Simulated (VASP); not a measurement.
# MnZn3 (Pm-3m) in VASP: further runs

MnZn3 is run at these levels: r2SCAN; tasks: single point.

Program: VASP 6.6.1. These are calculated values, not measurements. Logs are shortened: lines on timing, memory, paths and dates and some standing lists are left out, and cuts for length are marked.

## (1) The cell of the first run

Symmetry: Pm-3m, No. 221, cubic system. The conventional cell has a = 3.781 Å, b = 3.781 Å, c = 3.781 Å, α = 90.00°, β = 90.00°, γ = 90.00°. Within 3.5 Å of Mn (site symmetry m-3m) lie 12 Zn at 2.67 Å. Zn (site symmetry 4/mmm) has 4 Mn at 2.67 Å and 8 Zn at 2.67 Å within 3.5 Å.

## (2) Single point, r2SCAN, collinear spin, ferromagnetic start

File POSCAR:

```
MnZn3
1.0
    3.7812023796      0.0000000000      0.0000000000
    0.0000000000      3.7812023796      0.0000000000
    0.0000000000      0.0000000000      3.7812023796
Mn Zn
1 3
Direct
    0.0000000000      0.0000000000      0.0000000000
    0.0000000000      0.5000000000      0.5000000000
    0.5000000000      0.0000000000      0.5000000000
    0.5000000000      0.5000000000      0.0000000000
```

File INCAR.step1:

```
SYSTEM = MnZn3
ALGO     = Normal         ! electronic algorithm
EDIFF    = 1E-4           ! SCF threshold, eV
ENCUT    = 520            ! plane-wave cutoff, eV
GGA      = PE             ! functional
ISMEAR   = -1             ! smearing method
ISPIN    = 2              ! spin polarisation
LASPH    = .True.         ! aspherical terms in the spheres
LCHARG   = .False.        ! write CHGCAR
LMAXMIX  = 4              ! l up to which the mixer works
LREAL    = .False.        ! projectors in reciprocal space
LWAVE    = .True.         ! write WAVECAR
MAGMOM   = 2.8 0 0 0      ! initial moments
NBANDS   = 36             ! bands
NELM     = 150            ! most SCF steps
PREC     = Accurate       ! precision mode
SIGMA    = 0.1            ! smearing width, eV
```

File INCAR.step2:

```
SYSTEM = MnZn3
ALGO     = Normal         ! electronic algorithm
EDIFF    = 1E-6           ! SCF threshold, eV
ENCUT    = 520            ! plane-wave cutoff, eV
ISIF     = 2              ! what is computed and relaxed
ISMEAR   = -1             ! smearing method
ISPIN    = 2              ! spin polarisation
ISTART   = 1            
LASPH    = .True.         ! aspherical terms in the spheres
LCHARG   = .False.        ! write CHGCAR
LMAXMIX  = 4              ! l up to which the mixer works
LMIXTAU  = .True.       
LORBIT   = 11             ! projections on sites
LREAL    = .False.        ! projectors in reciprocal space
LWAVE    = .False.        ! write WAVECAR
MAGMOM   = 2.8 0 0 0      ! initial moments
METAGGA  = R2SCAN         ! meta-GGA
NBANDS   = 36             ! bands
NELM     = 150            ! most SCF steps
PREC     = Accurate       ! precision mode
SIGMA    = 0.1            ! smearing width, eV
```

File KPOINTS:

```
k-points
0
Gamma
  6 6 6
  0 0 0
```

Potentials or basis: VASP PAW PBE potentials, release 64 (Mn_pv, Zn).

Started as:

```console
> cat potpaw_PBE.64/Mn_pv/POTCAR potpaw_PBE.64/Zn/POTCAR > POTCAR
> cp INCAR.step1 INCAR
> mpirun -np 1 vasp_std > vasp.out
> cp INCAR.step2 INCAR
> mpirun -np 1 vasp_std > vasp.out
```

OUTCAR:

```text
SYSTEM = MnZn3
   EDIFF = 1E-6
   ENCUT = 520
   ISIF = 2
   ISMEAR = -1
   ISPIN = 2
   ISTART = 1
   LASPH = .True.
   LORBIT = 11
   LREAL = .False.
   METAGGA = R2SCAN
   NELM = 150
   PREC = Accurate

 ion  position               nearest neighbor table
   1  0.000  0.000  0.000-   2 2.67   3 2.67   4 2.67   2 2.67   3 2.67   2 2.67   4 2.67   2 2.67
                             3 2.67   4 2.67   3 2.67   4 2.67
   2  0.000  0.500  0.500-   1 2.67   3 2.67   4 2.67   1 2.67   4 2.67   1 2.67   3 2.67   1 2.67
                             3 2.67   4 2.67   4 2.67   3 2.67
   3  0.500  0.000  0.500-   1 2.67   2 2.67   4 2.67   1 2.67   4 2.67   2 2.67   4 2.67   4 2.67
                             1 2.67   2 2.67   1 2.67   2 2.67
   4  0.500  0.500  0.000-   1 2.67   2 2.67   3 2.67   2 2.67   3 2.67   1 2.67   3 2.67   3 2.67
                             1 2.67   2 2.67   2 2.67   1 2.67

  LATTYP: Found a simple cubic cell.
 ALAT       =     3.7812023796

  Lattice vectors:

 A1 = (   3.7812023796,   0.0000000000,   0.0000000000)
 A2 = (   0.0000000000,   3.7812023796,   0.0000000000)
 A3 = (   0.0000000000,   0.0000000000,   3.7812023796)

Analysis of symmetry for initial positions (statically):
=====================================================================
 Subroutine PRICEL returns:
 Original cell was already a primitive cell.

 Routine SETGRP: Setting up the symmetry group for a
 simple cubic supercell.

 Subroutine GETGRP returns: Found 48 space group operations
 (whereof 48 operations were pure point group operations)
 out of a pool of 48 trial point group operations.

The static configuration has the point symmetry O_h .

Analysis of symmetry for dynamics (positions and initial velocities):
=====================================================================
 Subroutine PRICEL returns:
 Original cell was already a primitive cell.

 Routine SETGRP: Setting up the symmetry group for a
 simple cubic supercell.

 Subroutine GETGRP returns: Found 48 space group operations
 (whereof 48 operations were pure point group operations)
 out of a pool of 48 trial point group operations.

The dynamic configuration has the point symmetry O_h .

Analysis of structural, dynamic, and magnetic symmetry:
=====================================================================
 Subroutine PRICEL returns:
 Original cell was already a primitive cell.

 Routine SETGRP: Setting up the symmetry group for a
 simple cubic supercell.

 Subroutine GETGRP returns: Found 48 space group operations
 (whereof 48 operations were pure point group operations)
 out of a pool of 48 trial point group operations.

The overall configuration has the point symmetry O_h .

 Subroutine INISYM returns: Found 48 space group operations
 (whereof 48 operations are pure point group operations),
 and found     1 'primitive' translations

----------------------------------------------------------------------------------------

                                     Primitive cell

  volume of cell :      54.0617

  direct lattice vectors                    reciprocal lattice vectors
     3.781202380  0.000000000  0.000000000     0.264466141  0.000000000  0.000000000
     0.000000000  3.781202380  0.000000000     0.000000000  0.264466141  0.000000000
     0.000000000  0.000000000  3.781202380     0.000000000  0.000000000  0.264466141

  length of vectors
     3.781202380  3.781202380  3.781202380     0.264466141  0.264466141  0.264466141

  position of ions in fractional coordinates (direct lattice)
     0.000000000  0.000000000  0.000000000
     0.000000000  0.500000000  0.500000000
     0.500000000  0.000000000  0.500000000
     0.500000000  0.500000000  0.000000000

  ion indices of the primitive-cell ions
   primitive index   ion index
                 1           1
                 2           2
                 3           3
                 4           4

----------------------------------------------------------------------------------------

 KPOINTS: k-points

Automatic generation of k-mesh.
 Grid dimensions read from file:
 generate k-points for:    6    6    6

 Generating k-lattice:

  Cartesian coordinates                     Fractional coordinates (reciprocal lattice)
     0.044077690  0.000000000  0.000000000     0.166666667  0.000000000  0.000000000
     0.000000000  0.044077690  0.000000000     0.000000000  0.166666667  0.000000000
     0.000000000  0.000000000  0.044077690     0.000000000  0.000000000  0.166666667

  Length of vectors
     0.044077690  0.044077690  0.044077690

  Shift w.r.t. Gamma in fractional coordinates (k-lattice)
     0.000000000  0.000000000  0.000000000

 Subroutine IBZKPT returns following result:
 ===========================================

 Found     20 irreducible k-points:

 Following reciprocal coordinates:
            Coordinates               Weight
  0.000000  0.000000  0.000000      1.000000
  0.166667  0.000000  0.000000      6.000000
  0.333333  0.000000  0.000000      6.000000
  0.500000  0.000000  0.000000      3.000000
  0.166667  0.166667  0.000000     12.000000
  0.333333  0.166667  0.000000     24.000000
[... 12 lines left out ...]
  0.500000  0.500000  0.333333      6.000000
  0.500000  0.500000  0.500000      1.000000
   k-points           NKPTS =     20   k-points in BZ     NKDIM =     20   number of bands    NBANDS=     36
   number of dos      NEDOS =    301   number of ions     NIONS =      4
   total plane-waves  NPLWV =  21952
   dimension x,y,z NGX =    28 NGY =   28 NGZ =   28
   dimension x,y,z NGXF=    56 NGYF=   56 NGZF=   56
   ions per type =               1   3
   NGX,Y,Z   is equivalent  to a cutoff of  12.31, 12.31, 12.31 a.u.
   NGXF,Y,Z  is equivalent  to a cutoff of  24.62, 24.62, 24.62 a.u.
 SYSTEM =  MnZn3
   PREC   = accura    normal or accurate (medium, high low for compatibility)
   ISTART =      1    job   : 0-new  1-cont  2-samecut
   ICHARG =      0    charge: 1-file 2-atom 10-const
   ISPIN  =      2    spin polarized calculation?
   LNONCOLLINEAR =      F non collinear calculations
   LSORBIT =      F    spin-orbit coupling
   LASPH  =      T    aspherical Exc in radial PAW
   ENCUT  =  520.0 eV  38.22 Ry    6.18 a.u.   7.03  7.03  7.03*2*pi/ulx,y,z
   NELM   =    150;   NELMIN=  2; NELMDL=  0     # of ELM steps
   EDIFF  = 0.1E-05   stopping-criterion for ELM
   LREAL  =      F    real-space projection
   EDIFFG = 0.1E-04   stopping-criterion for IOM
   NSW    =      0    number of steps for IOM
   IBRION =     -1    ionic relax: 0-MD 1-quasi-New 2-CG
   NFREE  =      0    steps in history (QN), initial steepest desc. (CG)
   ISIF   =      2    stress and relaxation
   ISYM   =      2    0-nonsym 1-usesym 2-fastsym
   POTIM  = 0.5000    time-step for ionic-motion
   TEBEG  =    0.0;   TEEND  =   0.0 temperature during run
   PSTRESS=    0.0 pullay stress
   NELECT =      49.0000    total number of electrons
   NUPDOWN=      -1.0000    fix difference up-down
   EMIN   =  10.00;   EMAX   =-10.00  energy-range for DOS
   EFERMI =   0.00;   METHOD = LEGACY
   ISMEAR =    -1;   SIGMA  =   0.10  broadening in eV -4-tet -1-fermi 0-gaus
   EFERMI_NEDOS =   21; number of points for ismear=-14 and -15
   IALGO  =     38    algorithm
   IMIX   =      4    mixing-type and parameters
     AMIX     =   0.40;   BMIX     =  1.00
     AMIX_MAG =   1.60;   BMIX_MAG =  1.00
  volume/ion in A,a.u.               =      13.52        91.21
  Fermi-wavevector in a.u.,A,eV,Ry     =   1.584323  2.993935 34.151683  2.510078
  Thomas-Fermi vector in A             =   2.683958
   LORBIT       =     11    0 simple, 1 ext, 2 COOP (PROOUT), +10 PAW based schemes
   METAGGA = R2SCAN    functional components
   LHFCALC =     F    Hartree Fock is set to
   AEXX    =    0.0000 exact exchange contribution
   IVDW    =     0    specifies the selected vdW correction
   LEPSILON=     F    determine dielectric tensor
   LRPA    =     F    only Hartree local field effects (RPA)
 spin polarized calculation
  energy-cutoff  :      520.00
  volume of cell :       54.06
 maximum number of plane-waves:      1472
   NGX = 15   NGY = 15   NGZ = 15

 number of electron      49.0000080 magnetization       3.1357033

 Free energy of the ion-electron system (eV)
  ---------------------------------------------------
  ext. energy  EPLUGINS =         0.00000000
  ---------------------------------------------------
  free energy    TOTEN  =       -41.90804660 eV

  energy without entropy =      -41.84633065  energy(sigma->0) =      -41.87718862

 E-fermi :   4.7243     XC(G=0): -13.4684

 val. band max:        4.7159120048   @ k =   0.5000   0.5000   0.1667
 cond. band min:       4.7835204293   @ k =   0.5000   0.3333   0.1667
 fundamental gap:      0.0676084244
 Fermi energy:         4.7243044608

 spin component 1

 k-point     1 :       0.0000    0.0000    0.0000
  band No.  band energies     occupation
      1     -47.3075      1.00000
      2     -47.3075      1.00000
      3     -47.3075      1.00000
      4      -6.0917      1.00000
      5      -4.0116      1.00000
      6      -3.7334      1.00000
[... 769 lines left out ...]
     35      22.8106      0.00000
     36      22.8106      0.00000
 Fermi energy:         4.7243044608

 spin component 2

 k-point     1 :       0.0000    0.0000    0.0000
  band No.  band energies     occupation
      1     -42.4982      1.00000
      2     -42.4982      1.00000
      3     -42.4982      1.00000
      4      -6.3160      1.00000
      5      -3.9852      1.00000
      6      -3.7561      1.00000
[... 769 lines left out ...]
     35      22.6414      0.00000
     36      22.6414      0.00000

------------------------ aborting loop because EDIFF is reached ----------------------------------------

  FORCE on cell =-STRESS in cart. coord.  units (eV):
  Direction    XX          YY          ZZ          XY          YZ          ZX
  --------------------------------------------------------------------------------------
  -------------------------------------------------------------------------------------
  Total        0.9959745      0.9959745      0.9959745      0.0000000      0.0000000      0.0000000
  in kB       29.5167852     29.5167852     29.5167852      0.0000000      0.0000000      0.0000000
  external PRESSURE =      29.5167852 kB  Pullay stress =       0.0000000 kB

 VOLUME and BASIS-vectors are now :
 -----------------------------------------------------------------------------
  energy-cutoff  :      520.00
  volume of cell :       54.06
      direct lattice vectors                 reciprocal lattice vectors
     3.781202380  0.000000000  0.000000000     0.264466141  0.000000000  0.000000000
     0.000000000  3.781202380  0.000000000     0.000000000  0.264466141  0.000000000
     0.000000000  0.000000000  3.781202380     0.000000000  0.000000000  0.264466141

 POSITION                                       TOTAL-FORCE (eV/Angst)
 -----------------------------------------------------------------------------------
      0.00000      0.00000      0.00000         0.000000      0.000000      0.000000
      0.00000      1.89060      1.89060         0.000000      0.000000      0.000000
      1.89060      0.00000      1.89060         0.000000      0.000000      0.000000
      1.89060      1.89060      0.00000         0.000000      0.000000      0.000000
 -----------------------------------------------------------------------------------
    total drift:                                0.000000      0.000000      0.000000

  FREE ENERGIE OF THE ION-ELECTRON SYSTEM (eV)
  ---------------------------------------------------
  free  energy   TOTEN  =       -41.9080465968 eV

  energy  without entropy=      -41.8463306530  energy(sigma->0) =      -41.87718862

 total charge

# of ion       s       p       d       tot
------------------------------------------
    1        0.300   6.243   5.037  11.579
    2        0.606   0.562   9.731  10.899
    3        0.606   0.562   9.731  10.899
    4        0.606   0.562   9.731  10.899
--------------------------------------------------
tot          2.118   7.929  34.231  44.278

 magnetization (x)

# of ion       s       p       d       tot
------------------------------------------
    1        0.043   0.017   3.432   3.492
    2       -0.041  -0.058   0.005  -0.094
    3       -0.041  -0.058   0.005  -0.094
    4       -0.041  -0.058   0.005  -0.094
--------------------------------------------------
tot         -0.080  -0.157   3.447   3.210
```

Wall time 1.8 min (1 thread of Intel Xeon 6975P-C (Granite Rapids), shared host); peak memory 0.21 GiB.

Results:

```
Free energy                                           : -41.9080 eV
Pressure                                              : 3.0 GPa
Net moment                                            : 3.14 μB per cell
Site moments                                          : Mn +3.49; Zn -0.09 μB
Valence electrons inside the program's atomic spheres : Mn 11.58; Zn 10.90
```

Caveat: the PAW data sets were made with another functional, which shifts forces and pressure a little.

## (3) Single point, r2SCAN, collinear spin, ferromagnetic start

This run uses another cell than the first one, of 13.80 Å³/atom.

File POSCAR:

```
MnZn3
1.0
    3.8078314428      0.0000000000      0.0000000000
    0.0000000000      3.8078314428      0.0000000000
    0.0000000000      0.0000000000      3.8078314428
Mn Zn
1 3
Direct
    0.0000000000      0.0000000000      0.0000000000
    0.0000000000      0.5000000000      0.5000000000
    0.5000000000      0.0000000000      0.5000000000
    0.5000000000      0.5000000000      0.0000000000
```

File INCAR.step1:

```
SYSTEM = MnZn3
  PREC = Accurate
  ENCUT = 520
  ISMEAR = -1
  SIGMA = 0.1
  LREAL = .FALSE.
  LASPH = .TRUE.
  NELM = 150
  ISPIN = 2
  MAGMOM = 2.8 0 0 0
  LMAXMIX = 4
  NBANDS = 36
  GGA = PE
  ALGO = Normal
  EDIFF = 1E-4
  LWAVE = .TRUE.
  LCHARG = .FALSE.
```

File INCAR.step2:

```
SYSTEM = MnZn3
  PREC = Accurate
  ENCUT = 520
  EDIFF = 1E-7
  ISMEAR = -1
  SIGMA = 0.1
  LREAL = .FALSE.
  LASPH = .TRUE.
  NELM = 150
  ALGO = Normal
  ISIF = 2
  LWAVE = .FALSE.
  LCHARG = .FALSE.
  ISPIN = 2
  MAGMOM = 2.8 0 0 0
  LORBIT = 11
  LMAXMIX = 4
  METAGGA = R2SCAN
  LMIXTAU = .TRUE.
  NBANDS = 36
  ISTART = 1
```

File KPOINTS:

```
regular mesh
0
G
  6 6 6
  0 0 0
```

Potentials or basis: VASP PAW PBE potentials, release 64 (Mn_pv, Zn).

Started as:

```console
> cat potpaw_PBE.64/Mn_pv/POTCAR potpaw_PBE.64/Zn/POTCAR > POTCAR
> cp INCAR.step1 INCAR
> mpirun -np 1 vasp_std > vasp.out
> cp INCAR.step2 INCAR
> mpirun -np 1 vasp_std > vasp.out
```

It took 1.9 min on 1 thread of Intel Xeon 6975P-C (Granite Rapids), shared host; peak memory 0.22 GiB.

It converged, with:

| Quantity | Value |
| --- | --- |
| Free energy | -41.9208 eV |
| Pressure | 0.9 GPa |
| Net moment | 3.20 μB per cell |
| Site moments | Mn +3.55; Zn -0.09 μB |
| Valence electrons inside the program's atomic spheres | Mn 11.55; Zn 10.88 |

Levels at points of the mesh, in eV from the Fermi level:
Spin up:
| k point | band 24 | band 25 | band 26 | band 27 | band 28 | band 29 |
| --- | --- | --- | --- | --- | --- | --- |
| (0.00, 0.00, 0.00) | -2.43 | -0.38 | -0.38 | -0.38 | 3.90 | 3.90 |
| (0.50, 0.00, 0.00) | -2.58 | -2.45 | 3.72 | 3.72 | 3.76 | 3.76 |
| (0.50, 0.50, 0.00) | -3.02 | -2.66 | -1.72 | -1.34 | 5.96 | 7.10 |
| (0.50, 0.50, 0.50) | -2.52 | -2.40 | -2.40 | -2.40 | 0.92 | 0.92 |
Spin down:
| k point | band 21 | band 22 | band 23 | band 24 | band 25 | band 26 |
| --- | --- | --- | --- | --- | --- | --- |
| (0.00, 0.00, 0.00) | -0.53 | -0.53 | -0.46 | -0.46 | 1.63 | 1.63 |
| (0.50, 0.00, 0.00) | -0.35 | -0.35 | -0.10 | 1.62 | 1.93 | 3.85 |
| (0.50, 0.50, 0.00) | -4.45 | -4.00 | 0.42 | 0.42 | 2.05 | 2.20 |
| (0.50, 0.50, 0.50) | -2.64 | -2.64 | -2.46 | -2.46 | -2.46 | 2.21 |

Caveat: the PAW data sets were made with another functional, which shifts forces and pressure a little.

(Continued in part 2 of 2.)
